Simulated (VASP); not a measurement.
# Cd3Ir (Pm-3m) in VASP: single point with PBEsol+D3(BJ)

Aim: the single point of Cd3Ir with PBEsol+D3(BJ).

All numbers are computed with VASP 6.6.1; they aren't measurements. Logs are shortened: lines on timing, memory, paths and dates and some standing lists are left out, and cuts for length are marked.

## (1) The cell of the first run

The structure is cubic, space group Pm-3m (No. 221). The conventional cell has a = 4.075 Å, b = 4.075 Å, c = 4.075 Å, α = 90.00°, β = 90.00°, γ = 90.00°. Cd (site symmetry 4/mmm) has 8 Cd at 2.88 Å and 4 Ir at 2.88 Å within 3.8 Å. Within 3.8 Å of Ir (site symmetry m-3m) lie 12 Cd at 2.88 Å.

## (2) Single point, PBEsol+D3(BJ)

Input file INCAR:

```
ALGO = Normal
EDIFF = 1E-6
ENCUT = 630
GGA = PS
GGA_COMPAT = False
ISIF = 2
ISMEAR = -1
IVDW = 12
LASPH = True
LCHARG = False
LREAL = False
LWAVE = False
NBANDS = 46
NELM = 120
PREC = Accurate
SIGMA = 0.05
```

Input file KPOINTS:

```
k-points
0
Gamma
  5 5 5
```

Input file POSCAR:

```
Cd3Ir
1.0
    4.0754125493      0.0000000000      0.0000000000
    0.0000000000      4.0754125493      0.0000000000
    0.0000000000      0.0000000000      4.0754125493
Cd Ir
3 1
Direct
    0.0000000000      0.5000000000      0.5000000000
    0.5000000000      0.0000000000      0.5000000000
    0.5000000000      0.5000000000      0.0000000000
    0.0000000000      0.0000000000      0.0000000000
```

Potentials or basis: VASP PAW PBE potentials, release 64 (Cd_sv_GW, Ir_sv_GW).

The run is started by

```bash
> cat potpaw_PBE.64/Cd_sv_GW/POTCAR potpaw_PBE.64/Ir_sv_GW/POTCAR > POTCAR
> mpirun -np 1 vasp_std > vasp.out
```

OUTCAR:

```text
EDIFF = 1E-6
   ENCUT = 630
   GGA = PS
   ISIF = 2
   ISMEAR = -1
   IVDW = 12
   LASPH = True
   LREAL = False
   NELM = 120
   PREC = Accurate
 IVDW          = 12

 ion  position               nearest neighbor table
   1  0.000  0.500  0.500-   4 2.88   4 2.88   4 2.88   4 2.88
   2  0.500  0.000  0.500-   4 2.88   4 2.88   4 2.88   4 2.88
   3  0.500  0.500  0.000-   4 2.88   4 2.88   4 2.88   4 2.88
   4  0.000  0.000  0.000-   1 2.88   2 2.88   3 2.88   1 2.88   2 2.88   1 2.88   3 2.88   1 2.88
                             2 2.88   3 2.88   2 2.88   3 2.88

  LATTYP: Found a simple cubic cell.
 ALAT       =     4.0754125493

  Lattice vectors:

 A1 = (   4.0754125493,   0.0000000000,   0.0000000000)
 A2 = (   0.0000000000,   4.0754125493,   0.0000000000)
 A3 = (   0.0000000000,   0.0000000000,   4.0754125493)

Analysis of symmetry for initial positions (statically):
=====================================================================
 Subroutine PRICEL returns:
 Original cell was already a primitive cell.

 Routine SETGRP: Setting up the symmetry group for a
 simple cubic supercell.

 Subroutine GETGRP returns: Found 48 space group operations
 (whereof 48 operations were pure point group operations)
 out of a pool of 48 trial point group operations.

The static configuration has the point symmetry O_h .

Analysis of symmetry for dynamics (positions and initial velocities):
=====================================================================
 Subroutine PRICEL returns:
 Original cell was already a primitive cell.

 Routine SETGRP: Setting up the symmetry group for a
 simple cubic supercell.

 Subroutine GETGRP returns: Found 48 space group operations
 (whereof 48 operations were pure point group operations)
 out of a pool of 48 trial point group operations.

The dynamic configuration has the point symmetry O_h .

 Subroutine INISYM returns: Found 48 space group operations
 (whereof 48 operations are pure point group operations),
 and found     1 'primitive' translations

----------------------------------------------------------------------------------------

                                     Primitive cell

  volume of cell :      67.6885

  direct lattice vectors                    reciprocal lattice vectors
     4.075412549  0.000000000  0.000000000     0.245373932  0.000000000  0.000000000
     0.000000000  4.075412549  0.000000000     0.000000000  0.245373932  0.000000000
     0.000000000  0.000000000  4.075412549     0.000000000  0.000000000  0.245373932

  length of vectors
     4.075412549  4.075412549  4.075412549     0.245373932  0.245373932  0.245373932

  position of ions in fractional coordinates (direct lattice)
     0.000000000  0.500000000  0.500000000
     0.500000000  0.000000000  0.500000000
     0.500000000  0.500000000  0.000000000
     0.000000000  0.000000000  0.000000000

  ion indices of the primitive-cell ions
   primitive index   ion index
                 1           1
                 2           2
                 3           3
                 4           4

----------------------------------------------------------------------------------------

 KPOINTS: k-points

Automatic generation of k-mesh.
 Grid dimensions read from file:
 generate k-points for:    5    5    5

 Generating k-lattice:

  Cartesian coordinates                     Fractional coordinates (reciprocal lattice)
     0.049074786  0.000000000  0.000000000     0.200000000  0.000000000  0.000000000
     0.000000000  0.049074786  0.000000000     0.000000000  0.200000000  0.000000000
     0.000000000  0.000000000  0.049074786     0.000000000  0.000000000  0.200000000

  Length of vectors
     0.049074786  0.049074786  0.049074786

  Shift w.r.t. Gamma in fractional coordinates (k-lattice)
     0.000000000  0.000000000  0.000000000

 Subroutine IBZKPT returns following result:
 ===========================================

 Found     10 irreducible k-points:

 Following reciprocal coordinates:
            Coordinates               Weight
  0.000000  0.000000  0.000000      1.000000
  0.200000  0.000000  0.000000      6.000000
  0.400000  0.000000  0.000000      6.000000
  0.200000  0.200000  0.000000     12.000000
  0.400000  0.200000  0.000000     24.000000
  0.400000  0.400000  0.000000     12.000000
  0.200000  0.200000  0.200000      8.000000
  0.400000  0.200000  0.200000     24.000000
  0.400000  0.400000  0.200000     24.000000
  0.400000  0.400000  0.400000      8.000000
   k-points           NKPTS =     10   k-points in BZ     NKDIM =     10   number of bands    NBANDS=     46
   number of dos      NEDOS =    301   number of ions     NIONS =      4
   total plane-waves  NPLWV =  46656
   dimension x,y,z NGX =    36 NGY =   36 NGZ =   36
   dimension x,y,z NGXF=    72 NGYF=   72 NGZF=   72
   ions per type =               3   1
   NGX,Y,Z   is equivalent  to a cutoff of  14.69, 14.69, 14.69 a.u.
   NGXF,Y,Z  is equivalent  to a cutoff of  29.37, 29.37, 29.37 a.u.
 SYSTEM =  unknown system
   PREC   = accura    normal or accurate (medium, high low for compatibility)
   ISTART =      0    job   : 0-new  1-cont  2-samecut
   ICHARG =      2    charge: 1-file 2-atom 10-const
   ISPIN  =      1    spin polarized calculation?
   LNONCOLLINEAR =      F non collinear calculations
   LSORBIT =      F    spin-orbit coupling
   LASPH  =      T    aspherical Exc in radial PAW
   ENCUT  =  630.0 eV  46.30 Ry    6.80 a.u.   8.34  8.34  8.34*2*pi/ulx,y,z
   NELM   =    120;   NELMIN=  2; NELMDL= -5     # of ELM steps
   EDIFF  = 0.1E-05   stopping-criterion for ELM
   LREAL  =      F    real-space projection
   EDIFFG = 0.1E-04   stopping-criterion for IOM
   NSW    =      0    number of steps for IOM
   IBRION =     -1    ionic relax: 0-MD 1-quasi-New 2-CG
   NFREE  =      0    steps in history (QN), initial steepest desc. (CG)
   ISIF   =      2    stress and relaxation
   ISYM   =      2    0-nonsym 1-usesym 2-fastsym
   POTIM  = 0.5000    time-step for ionic-motion
   TEBEG  =    0.0;   TEEND  =   0.0 temperature during run
   PSTRESS=    0.0 pullay stress
   NELECT =      77.0000    total number of electrons
   NUPDOWN=      -1.0000    fix difference up-down
   EMIN   =  10.00;   EMAX   =-10.00  energy-range for DOS
   EFERMI =   0.00;   METHOD = LEGACY
   ISMEAR =    -1;   SIGMA  =   0.05  broadening in eV -4-tet -1-fermi 0-gaus
   EFERMI_NEDOS =   21; number of points for ismear=-14 and -15
   IALGO  =     38    algorithm
   IMIX   =      4    mixing-type and parameters
     AMIX     =   0.40;   BMIX     =  1.00
     AMIX_MAG =   1.60;   BMIX_MAG =  1.00
  volume/ion in A,a.u.               =      16.92       114.20
  Fermi-wavevector in a.u.,A,eV,Ry     =   1.708966  3.229478 39.736709  2.920566
  Thomas-Fermi vector in A             =   2.787537
   LORBIT       =      0    0 simple, 1 ext, 2 COOP (PROOUT), +10 PAW based schemes
   GGA     = PS    functional components
   LHFCALC =     F    Hartree Fock is set to
   AEXX    =    0.0000 exact exchange contribution
   IVDW    =    12    specifies the selected vdW correction
   LEPSILON=     F    determine dielectric tensor
   LRPA    =     F    only Hartree local field effects (RPA)
 non-spin polarized calculation
  energy-cutoff  :      630.00
  volume of cell :       67.69
 maximum number of plane-waves:      2469
 NGX is ok and might be reduce to    36
   NGX = 17   NGY = 17   NGZ = 17

 number of electron      76.9999971 magnetization

 Free energy of the ion-electron system (eV)
  ---------------------------------------------------
  ext. energy  EPLUGINS =         0.00000000
  ---------------------------------------------------
  free energy    TOTEN  =       -13.84607357 eV

  energy without entropy =      -13.83425060  energy(sigma->0) =      -13.84016208

 E-fermi :   9.0324     XC(G=0): -13.0677

 val. band max:        8.7301761283   @ k =   0.2000   0.2000   0.0000
 cond. band min:       9.1054123497   @ k =   0.2000   0.2000   0.2000
 fundamental gap:      0.3752362214
 Fermi energy:         9.0323712574

 k-point     1 :       0.0000    0.0000    0.0000
  band No.  band energies     occupation
      1     -94.0525      2.00000
      2     -94.0420      2.00000
      3     -94.0420      2.00000
      4     -82.4752      2.00000
      5     -55.2124      2.00000
      6     -55.2124      2.00000
[... 38 lines left out ...]
     45      17.0662      0.00000
     46      17.0662      0.00000

 k-point     2 :       0.2000    0.0000    0.0000
  band No.  band energies     occupation
      1     -94.0516      2.00000
      2     -94.0429      2.00000
      3     -94.0420      2.00000
      4     -82.4750      2.00000
      5     -55.2107      2.00000
      6     -55.2107      2.00000
[... 38 lines left out ...]
     45      16.5123      0.00000
     46      16.8495      0.00000

 k-point     3 :       0.4000    0.0000    0.0000
  band No.  band energies     occupation
      1     -94.0496      2.00000
      2     -94.0449      2.00000
      3     -94.0420      2.00000
      4     -82.4749      2.00000
      5     -55.2078      2.00000
      6     -55.2078      2.00000
[... 38 lines left out ...]
     45      14.8126      0.00000
     46      17.1085      0.00000

 k-point     4 :       0.2000    0.2000    0.0000
  band No.  band energies     occupation
      1     -94.0508      2.00000
      2     -94.0432      2.00000
      3     -94.0425      2.00000
      4     -82.4749      2.00000
      5     -55.2181      2.00000
      6     -55.2090      2.00000
[... 234 lines left out ...]
     45      17.4700      0.00000
     46      18.0265      0.00000

 k-point     9 :       0.4000    0.4000    0.2000
  band No.  band energies     occupation
      1     -94.0469      2.00000
      2     -94.0452      2.00000
      3     -94.0444      2.00000
      4     -82.4750      2.00000
      5     -55.2439      2.00000
      6     -55.1894      2.00000
[... 38 lines left out ...]
     45      18.2788      0.00000
     46      20.0097      0.00000

 k-point    10 :       0.4000    0.4000    0.4000
  band No.  band energies     occupation
      1     -94.0462      2.00000
      2     -94.0452      2.00000
      3     -94.0452      2.00000
      4     -82.4748      2.00000
      5     -55.2569      2.00000
      6     -55.1756      2.00000
[... 38 lines left out ...]
     45      21.7985      0.00000
     46      21.8407      0.00000

------------------------ aborting loop because EDIFF is reached ----------------------------------------

 Edisp (eV)   -2.19376

 E8    (eV) :    -1.4820

  FORCE on cell =-STRESS in cart. coord.  units (eV):
  Direction    XX          YY          ZZ          XY          YZ          ZX
  --------------------------------------------------------------------------------------
  -------------------------------------------------------------------------------------
  Total      -0.15449    -0.15449    -0.15449     0.00000     0.00000    -0.00000
  in kB      -3.65668    -3.65668    -3.65668     0.00000     0.00000    -0.00000
  external pressure =       -3.66 kB  Pullay stress =        0.00 kB

 VOLUME and BASIS-vectors are now :
 -----------------------------------------------------------------------------
  energy-cutoff  :      630.00
  volume of cell :       67.69
      direct lattice vectors                 reciprocal lattice vectors
     4.075412549  0.000000000  0.000000000     0.245373932  0.000000000  0.000000000
     0.000000000  4.075412549  0.000000000     0.000000000  0.245373932  0.000000000
     0.000000000  0.000000000  4.075412549     0.000000000  0.000000000  0.245373932

 POSITION                                       TOTAL-FORCE (eV/Angst)
 -----------------------------------------------------------------------------------
      0.00000      2.03771      2.03771         0.000000      0.000000      0.000000
      2.03771      0.00000      2.03771         0.000000      0.000000      0.000000
      2.03771      2.03771      0.00000         0.000000      0.000000      0.000000
      0.00000      0.00000      0.00000         0.000000      0.000000      0.000000
 -----------------------------------------------------------------------------------
    total drift:                                0.000000      0.000000      0.000000

  FREE ENERGIE OF THE ION-ELECTRON SYSTEM (eV)
  ---------------------------------------------------
  free  energy   TOTEN  =       -16.0398361132 eV

  energy  without entropy=      -16.0280131472  energy(sigma->0) =      -16.03392463
```

It took 38 s on 1 thread of AMD EPYC 9R45 (Zen 5), shared host; peak memory 0.21 GiB.

Results:

* Free energy: -16.0398 eV
* Pressure: -0.4 GPa
* Band gap on the k mesh: zero (an odd number of electrons rules out a gap without spin polarisation)
* Dispersion energy per atom: -0.548 eV

Levels at points of the mesh, in eV from the Fermi level:
```
           k point  band 36  band 37  band 38  band 39  band 40  band 41
(0.00, 0.00, 0.00)    -1.12    -1.12    -0.55    -0.55    -0.55     3.78
```

Caveat: the PAW data sets were made with another functional, which shifts forces and pressure a little; spin-orbit coupling is left out, which moves the levels of the heavy elements.

The gap in the log of VASP goes by the Fermi energy; the results here count the filled bands.